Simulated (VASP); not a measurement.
# ScGa3 with LDA: from relaxation to properties, part 5 of 5

How well does LDA reproduce what experiment finds for ScGa3? The cell is relaxed first, and properties follow on it. The start is a cell from a database of measured crystal structures.

VASP 6.6.1; LDA; plane waves and PAW (Sc_sv, Ga_d).

Still holding for the runs below: Spin-orbit coupling is off here; it would split degenerate levels.

So far. Step 7 (Total and projected DOS (LDA)): The finer mesh and the other smearing move the Fermi level by +0.02 eV from the 7×7×7 run, a small shift, which tests the Fermi level alone. Of the states within 0.3 eV of the Fermi level, the largest shares in the PAW spheres are Sc d 25 %, Ga p 23 % and Ga s 14 %. The rest lies in smaller channels or between the spheres. The relaxed cell has a = 3.992 Å (conventional setting).

**9. Optical spectrum (LDA)**

LOPTICS sums transitions from filled to empty bands. NBANDS is raised for it.

File INCAR:

```
SYSTEM = ScGa3
PREC = Accurate
ENCUT = 400
EDIFF = 1E-06
NELM = 100
ISMEAR = 1
SIGMA = 0.2
LREAL = .FALSE.
ALGO = Normal
GGA = CA
NBANDS = 57
LASPH = .TRUE.
LORBIT = 11
LWAVE = .FALSE.
LCHARG = .FALSE.
KPAR = 4
LOPTICS = .TRUE.
NEDOS = 1500
CSHIFT = 0.1
```

File POSCAR:

```
ScGa3
1.0
    3.9918721828      0.0000000000      0.0000000000
    0.0000000000      3.9918721828      0.0000000000
    0.0000000000      0.0000000000      3.9918721828
Sc Ga
1 3
Direct
    0.0000000000      0.0000000000      0.0000000000
    0.0000000000      0.5000000000      0.5000000000
    0.5000000000      0.0000000000      0.5000000000
    0.5000000000      0.5000000000      0.0000000000
```

File KPOINTS:

```
Automatic mesh
0
Gamma
10 10 10
0 0 0
```

The projector-augmented-wave data sets are Sc_sv and Ga_d (LDA family, release 64).

On the command line:

```console
mpirun -np 4 vasp_std
```

Log:

```text
[... set-up lines as in an earlier step ...]
 entering main loop
       N       E                     dE             d eps       ncg     rms          rms(c)
DAV:   1     0.409586971450E+03    0.40959E+03   -0.14636E+04  7946   0.135E+03
DAV:   2     0.376095764297E+02   -0.37198E+03   -0.33820E+03  6384   0.387E+02
DAV:   3    -0.189361989335E+02   -0.56546E+02   -0.55252E+02  7154   0.111E+02
DAV:   4    -0.208320754966E+02   -0.18959E+01   -0.18908E+01  8266   0.239E+01
DAV:   5    -0.208712039839E+02   -0.39128E-01   -0.39122E-01  8087   0.334E+00    0.930E+00
DAV:   6    -0.199376391612E+02    0.93356E+00   -0.92525E-01  8736   0.860E+00    0.322E+00
DAV:   7    -0.198536585069E+02    0.83981E-01   -0.67320E-02  9254   0.215E+00    0.176E+00
DAV:   8    -0.198281112987E+02    0.25547E-01   -0.26361E-02  9463   0.894E-01    0.241E-01
DAV:   9    -0.198269574192E+02    0.11539E-02   -0.52753E-03  8663   0.570E-01    0.816E-02
DAV:  10    -0.198269635719E+02   -0.61527E-05   -0.73259E-04  9078   0.192E-01    0.749E-02
DAV:  11    -0.198268401214E+02    0.12345E-03   -0.20649E-04  8632   0.105E-01    0.715E-03
DAV:  12    -0.198268394827E+02    0.63879E-06   -0.88887E-06  9664   0.190E-02
   1 F= -.19826839E+02 E0= -.19826491E+02  d E =-.104484E-02
 optical routines
 imaginary and real dielectric function
 recalculating local potential from charge density
 direction            1
 direction            2
 direction            3
```

Run time: 39 s. Hardware: 4 MPI ranks of Intel Xeon Platinum 8488C (Sapphire Rapids), shared host; peak memory 1.4 GiB; 2.6 min of CPU time.

OUTCAR, selected parts (step 9):

```text
   k-points           NKPTS =     56   k-points in BZ     NKDIM =     56   number of bands    NBANDS=     57

   NELECT =      50.0000    total number of electrons

 E-fermi :   6.9895

 k-point     1 :       0.0000    0.0000    0.0000
  band No.  band energies     occupation
    ...
     21       3.7064      2.00000
     22       3.7064      2.00000
     23       4.8521      2.00000
     24       4.8521      2.00000
     25       4.8521      2.00000
     26       8.7684     -0.00000
     27       8.7684     -0.00000
     28       8.7684     -0.00000
     29      10.2156     -0.00000
     30      10.8340     -0.00000
    ...

  Total        0.1056569      0.1056569      0.1056569      0.0000000     -0.0000000      0.0000000
  in kB        2.6612076      2.6612076      2.6612076      0.0000000     -0.0000000      0.0000000
  external PRESSURE =       2.6612076 kB  Pullay stress =       0.0000000 kB

  FREE ENERGIE OF THE ION-ELECTRON SYSTEM (eV)
  ---------------------------------------------------
  free  energy   TOTEN  =       -19.8268394827 eV

  energy  without entropy=      -19.8257946400  energy(sigma->0) =      -19.82649120

 plasma frequency squared (from intraband transitions) (eV^2)
  --------------------------------------------------------------------------------------
      48.599       0.000       0.000
       0.000      48.599      -0.000
       0.000      -0.000      48.599

[... 8 parts as in an earlier step ...]

[... 9 further parts left out ...]
```

These are independent-particle spectra without excitons or local fields. Fine structure and low peaks depend on the mesh and on CSHIFT. The intraband (Drude) part is not in this spectrum.

This step gave:

```
SCF cycles              : 12
bands                   : 57
energy at zero smearing : -19.83 eV
pressure                : 0.2661 GPa
```

The imaginary dielectric function, xx by photon energy; read off at these points:

```tsv
photon energy (eV)	imaginary dielectric function, xx
0.00	0
0.50	4.86
0.84	23.4
1.00	20.3
1.50	34.1
1.81	46.9
2.00	38.5
2.50	20.4
3.00	15.8
3.50	11.9
4.00	11.6
4.50	12.8
5.00	10.5
5.50	7.84
6.00	7.28
6.50	4.33
7.00	3.28
7.50	2.17
8.00	1.65
8.50	1.30
9.00	1.13
9.50	0.795
10.00	0.614
10.50	0.461
11.00	0.401
11.50	0.383
12.00	0.211
12.50	0.180
13.00	0.186
13.50	0.161
14.00	0.145
14.50	0.153
15.00	0.197
15.50	0.288
16.00	0.318
16.50	0.245
17.00	0.310
17.50	0.294
18.00	0.199
18.50	0.219
19.00	0.224
19.50	0.206
20.00	0.204
20.50	0.246
21.00	0.222
21.50	0.222
22.00	0.233
22.50	0.250
23.00	0.275
23.50	0.215
24.00	0.179
24.50	0.230
```

Real dielectric function, xx against photon energy:

photon energy (eV), real dielectric function, xx and a bar from the least value:
```
        0       42.2 ##############################
        1       29.8 ######################
        2       -0.5 ###
        3       -3.1 ##
        4        0.6 ####
        5       -5.5 
        6       -5.5 
        7       -4.6 #
        8       -3.3 #
        9       -2.2 ##
       10       -1.6 ##
       11       -1.0 ###
       12       -0.6 ###
       13       -0.2 ###
       14        0.0 ####
       15        0.3 ####
       16        0.3 ####
       17        0.5 ####
       18        0.5 ####
       19        0.6 ####
       20        0.7 ####
       21        0.7 ####
       22        0.8 ####
       23        0.8 ####
       24        0.8 ####
```

**10. Results**

| Property | Result |
| --- | --- |
| relaxed volume | 15.90 Å³/atom |
| relaxed conventional cell a, b, c | 3.992, 3.992, 3.992 Å |
| space group after relaxing, within 0.02 Å | Pm-3m (No. 221) |
| band gap | none, a metal |
| DOS at the Fermi level | 1.87 states/eV/cell |
| highest zone-centre mode | 269 cm⁻¹ |

In words: With LDA, ScGa3 relaxes to 15.90 Å³/atom in space group Pm-3m (held by the symmetry of the run) and comes out as a metal. Against the listed cell the volume lies -7.4 %. Band structure (LDA): Of the bands kept, 2 cross the Fermi level on this path. Zone-centre phonons (LDA): The highest mode in this list at Γ, 268.7 cm⁻¹, has its largest share on Sc (69 % of the kinetic energy). Spin-orbit coupling is left out; it would split some degenerate bands. The k-sampling is coarse for a metal, so the Fermi level, pressures and the shape of the cell carry errors. Modes at Γ alone can't show that the crystal is stable at other wave vectors. No search among competing phases was made, and a listed structure need not be the one stable at ambient conditions. All values are for a static lattice at zero temperature.

Comparison with the measured values:

```
              quantity  measured             LDA
lattice constant a (Å)    4.0919  3.992 (-2.4 %)
```

Measured values from arxiv:1205.6836 (2012).

Verdict: The lattice constant a is off by -2.4 %: a clear miss. The grades are ours: good and fair within 0.7 and 1.5 % for the lattice constant a. For lattice constants the calculation has a static lattice, without zero-point motion or thermal expansion.

[Lines on the potential files, build, host, timing and source positions are cut from VASP's logs without a mark.]

[Logs are printed without paths, hosts, clocks, repeated set-up lines and the standing remarks that a program may print on its own settings, such as how far it seeks lower states.]

[Hosts, paths, dates, database ids (printed as entryN), source tags and the programs' standing remarks are cut or masked in the printed files.]

[A measured line is paired with the nearest computed mode of its activity, which favours agreement.]

[In band tables of VASP the shares of atoms and orbitals are scaled to a sum of 1 inside the atoms' spheres.]
